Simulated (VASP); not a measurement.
# ReOs (P-6m2) in VASP: further runs, part 2 of 2

VASP 6.6.1.

## Step 3: Single point, r2SCAN (biaxial strain in the a-b plane: -2.0 %)

POSCAR reads:

```
ReOs
1.0
    2.6981593808      0.0000000000      0.0000000000
   -1.3490796904      2.3366745672      0.0000000000
    0.0000000000      0.0000000000      4.4166369315
Re Os
1 1
Direct
    0.6666666667      0.3333333333      0.5000000000
    0.0000000000      0.0000000000      0.0000000000
```

INCAR.step1 reads:

```
ALGO = Normal ; EDIFF = 1E-4
ENCUT = 520 ; GGA = PE
ISMEAR = 0 ; LASPH = True
LCHARG = False ; LREAL = False
LWAVE = True ; NBANDS = 14
NELM = 60 ; PREC = Accurate
SIGMA = 0.1
```

INCAR.step2 reads:

```
ALGO = Normal ; EDIFF = 1E-6
ENCUT = 520 ; ISIF = 2
ISMEAR = 0 ; ISTART = 1
LASPH = True ; LCHARG = False
LMIXTAU = True ; LREAL = False
LWAVE = False ; METAGGA = R2SCAN
NBANDS = 14 ; NELM = 60
PREC = Accurate ; SIGMA = 0.1
```

KPOINTS reads:

```
k-points
0
Gamma
  18 18 10
```

Potentials or basis: VASP PAW PBE potentials, release 64 (Re, Os).

On the command line:

```bash
$ cat potpaw_PBE.64/Re/POTCAR potpaw_PBE.64/Os/POTCAR > POTCAR
$ cp INCAR.step1 INCAR
$ mpirun -np 1 vasp_std > vasp.out
$ cp INCAR.step2 INCAR
$ mpirun -np 1 vasp_std > vasp.out
```

OUTCAR:

```text
EDIFF = 1E-6
   ENCUT = 520
   ISIF = 2
   ISMEAR = 0
   ISTART = 1
   LASPH = True
   LREAL = False
   METAGGA = R2SCAN
   NELM = 60
   PREC = Accurate

 ion  position               nearest neighbor table
   1  0.667  0.333  0.500-   2 2.70   2 2.70   2 2.70   2 2.70   2 2.70   2 2.70
   2  0.000  0.000  0.000-   1 2.70   1 2.70   1 2.70   1 2.70   1 2.70   1 2.70

  LATTYP: Found a hexagonal cell.
 ALAT       =     2.6981593808
 C/A-ratio  =     1.6369073536

  Lattice vectors:

 A1 = (   2.6981593808,   0.0000000000,   0.0000000000)
 A2 = (  -1.3490796904,   2.3366745672,   0.0000000000)
 A3 = (   0.0000000000,   0.0000000000,   4.4166369315)

Analysis of symmetry for initial positions (statically):
=====================================================================
 Subroutine PRICEL returns:
 Original cell was already a primitive cell.

 Routine SETGRP: Setting up the symmetry group for a
 hexagonal supercell.

 Subroutine GETGRP returns: Found 12 space group operations
 (whereof 12 operations were pure point group operations)
 out of a pool of 24 trial point group operations.

The static configuration has the point symmetry D_3h.
[... 176 lines left out ...]
      6       7.4400      2.00000
      7       7.4400      2.00000
      8       8.2585      2.00000
      9       8.2585      2.00000
     10       8.9045      0.43420
     11      11.7706      0.00000
     12      11.7706      0.00000
     13      19.0470      0.00000
     14      23.8226      0.00000
[... 377 lines left out ...]
      1       2.0754      2.00000
      2       2.3985      2.00000
      3       2.5886      2.00000
      4       5.8316      2.00000
      5       5.8498      2.00000
      6       6.5925      2.00000
      7       7.3342      2.00000
      8      11.2790      0.00000
      9      12.1910      0.00000
     10      12.3014      0.00000
     11      14.3296      0.00000
     12      17.4659      0.00000
     13      19.4721      0.00000
     14      20.8577      0.00000

 [... further k-points ...]

------------------------ aborting loop because EDIFF is reached ----------------------------------------

  FORCE on cell =-STRESS in cart. coord.  units (eV):
  Direction    XX          YY          ZZ          XY          YZ          ZX
  --------------------------------------------------------------------------------------
  -------------------------------------------------------------------------------------
  Total        3.4061463      3.4061463      0.0641825      0.0000000      0.0000000      0.0000000
  in kB      195.9820729    195.9820729      3.6929198      0.0000000      0.0000000      0.0000000
  external PRESSURE =     131.8856885 kB  Pullay stress =       0.0000000 kB

 VOLUME and BASIS-vectors are now :
 -----------------------------------------------------------------------------
  energy-cutoff  :      520.00
  volume of cell :       27.85
      direct lattice vectors                 reciprocal lattice vectors
     2.698159381  0.000000000  0.000000000     0.370623028  0.213979305  0.000000000
    -1.349079690  2.336674567  0.000000000     0.000000000  0.427958610  0.000000000
     0.000000000  0.000000000  4.416636932     0.000000000  0.000000000  0.226416619

 POSITION                                       TOTAL-FORCE (eV/Angst)
 -----------------------------------------------------------------------------------
      1.34908      0.77889      2.20832        -0.000000      0.000000      0.000000
      0.00000      0.00000      0.00000         0.000000      0.000000      0.000000
 -----------------------------------------------------------------------------------
    total drift:                                0.000000     -0.000000      0.000000

  FREE ENERGIE OF THE ION-ELECTRON SYSTEM (eV)
  ---------------------------------------------------
  free  energy   TOTEN  =      -105.5694986974 eV

  energy  without entropy=     -105.5611563430  energy(sigma->0) =     -105.56532752
```

OSZICAR.step1:

```text
N       E                     dE             d eps       ncg     rms          rms(c)
DAV:   1     0.542999425849E+02    0.54300E+02   -0.69536E+03  9796   0.117E+03
DAV:   2    -0.230631346401E+02   -0.77363E+02   -0.66841E+02  9442   0.316E+02
DAV:   3    -0.251142362239E+02   -0.20511E+01   -0.20018E+01  9632   0.487E+01
DAV:   4    -0.251300043307E+02   -0.15768E-01   -0.15689E-01  8468   0.354E+00
DAV:   5    -0.251301755720E+02   -0.17124E-03   -0.17121E-03  8974   0.326E-01    0.368E+01
DAV:   6    -0.241423302542E+02    0.98785E+00   -0.11013E+00 10950   0.112E+01    0.170E+01
DAV:   7    -0.242489649359E+02   -0.10663E+00   -0.24276E+00 11884   0.456E+01    0.627E+00
DAV:   8    -0.237396752437E+02    0.50929E+00   -0.13844E+00 11894   0.267E+01    0.760E-01
DAV:   9    -0.237353305859E+02    0.43447E-02   -0.45197E-02  9254   0.196E+00    0.377E-01
DAV:  10    -0.237350808320E+02    0.24975E-03   -0.60397E-04  9404   0.449E-01    0.153E-01
DAV:  11    -0.237349643305E+02    0.11650E-03   -0.20547E-04  5690   0.443E-01    0.511E-02
DAV:  12    -0.237349746764E+02   -0.10346E-04   -0.16336E-04  5170   0.121E-01
   1 F= -.23734975E+02 E0= -.23730657E+02  d E =-.863620E-02
```

Run time: 13 min. Hardware: 1 thread of Oxide Virtual Turin-like, shared host; peak memory 0.2 GiB.

What came out:

| Property | Result |
| --- | --- |
| Free energy | -105.5695 eV |
| Pressure | 13.2 GPa |
| Band gap on the k mesh | zero (an odd number of electrons rules out a gap without spin polarisation) |

Stress tensor (GPa, compression positive):
```
19.60  0.00  0.00
 0.00 19.60  0.00
 0.00  0.00  0.37
```

Caveat: the cell differs from its parent crystal (biaxial strain in the a-b plane: -2.0 %); the stress differs along the axes, from 0 to 20 GPa; the PAW data sets were made with another functional, which shifts forces and pressure a little; spin-orbit coupling is left out, which moves the levels of the heavy elements.

## Step 4: Single point, r2SCAN (biaxial strain in the a-b plane: -1.0 %, then relaxed in part)

POSCAR reads:

```
ReOs
1.0
    2.7256916194      0.0000000000      0.0000000000
   -1.3628458097      2.3605181852      0.0000000000
    0.0000000000      0.0000000000      4.3899157997
Re Os
1 1
Direct
    0.6666666667      0.3333333333      0.5000000000
    0.0000000000      0.0000000000      0.0000000000
```

INCAR.step1 reads:

```
  PREC = Accurate
  ENCUT = 520
  ISMEAR = 0
  SIGMA = 0.1
  LREAL = False
  LASPH = True
  NELM = 60
  NBANDS = 14
  GGA = PE
  ALGO = Normal
  EDIFF = 1E-4
  LWAVE = True
  LCHARG = False
```

INCAR.step2 reads:

```
  PREC = Accurate
  ENCUT = 520
  EDIFF = 1E-6
  ISMEAR = 0
  SIGMA = 0.1
  LREAL = False
  LASPH = True
  NELM = 60
  ALGO = Normal
  ISIF = 2
  LWAVE = False
  LCHARG = False
  METAGGA = R2SCAN
  LMIXTAU = True
  NBANDS = 14
  ISTART = 1
```

KPOINTS reads:

```
Automatic mesh
0
Gamma
  18 18 10
```

On the command line:

```bash
$ cat potpaw_PBE.64/Re/POTCAR potpaw_PBE.64/Os/POTCAR > POTCAR
$ cp INCAR.step1 INCAR
$ mpirun -np 1 vasp_std > vasp.out
$ cp INCAR.step2 INCAR
$ mpirun -np 1 vasp_std > vasp.out
```

It took 11 min on 1 thread of Oxide Virtual Turin-like, shared host; peak memory 0.2 GiB.

The run converged. Its results:

| Quantity | Value |
| --- | --- |
| Free energy | -105.6206 eV |
| Pressure | 6.5 GPa |
| Band gap on the k mesh | zero (an odd number of electrons rules out a gap without spin polarisation) |

Stress tensor (GPa, compression positive):
```
9.42 0.00 0.00
0.00 9.42 0.00
0.00 0.00 0.61
```

Levels at points of the mesh, in eV from the Fermi level:
```tsv
k point	band 3	band 4	band 5	band 6	band 7	band 8	band 9	band 10	band 11	band 12
(0.00, 0.00, 0.00)	-2.60	-2.60	-2.39	-1.34	-1.34	-0.72	-0.72	0.25	2.86	2.86
(0.50, 0.00, 0.00)	-6.23	-2.85	-2.41	-2.12	-1.32	2.75	3.81	4.42	5.47	7.04
(0.00, 0.00, 0.50)	-3.45	-2.91	-2.86	-2.86	-2.31	-2.31	1.45	1.45	2.37	2.37
(0.50, 0.00, 0.50)	-5.17	-4.89	-0.86	0.16	0.20	0.69	2.86	4.04	4.42	4.59
```

Caveat: the cell differs from its parent crystal (biaxial strain in the a-b plane: -1.0 %, then relaxed in part); the stress differs along the axes, from 1 to 9 GPa; the PAW data sets were made with another functional, which shifts forces and pressure a little; spin-orbit coupling is left out, which moves the levels of the heavy elements.

## Step 5: Overview

| cell | gap on the mesh (eV) | pressure (GPa) |
| --- | --- | --- |
| a = 2.698, b = 2.698, c = 4.414 Å, angles 90.0, 90.0, 120.0°, 2 atoms | none | 13.4 |
| a = 2.698, b = 2.698, c = 4.417 Å, angles 90.0, 90.0, 120.0°, 2 atoms | none | 13.2 |
| a = 2.726, b = 2.726, c = 4.390 Å, angles 90.0, 90.0, 120.0°, 2 atoms | none | 6.5 |

Alike in all rows: task single point; level r2SCAN; potentials or basis VASP PAW PBE potentials, release 64 (Re, Os); no spin polarisation; k mesh 18 × 18 × 10; cutoff (eV) 520; smearing gaussian 0.1 eV.

Caveats: the PAW data sets were made with another functional, which shifts forces and pressure a little; spin-orbit coupling is left out, which moves the levels of the heavy elements; the stress differs along the axes, from 1 to 20 GPa (at least some runs); the stress differs along the axes, from 0 to 20 GPa (at least some runs); the stress differs along the axes, from 1 to 9 GPa (at least some runs).

Total energies depend on the potentials used, so only differences within one code and one set of settings carry meaning.
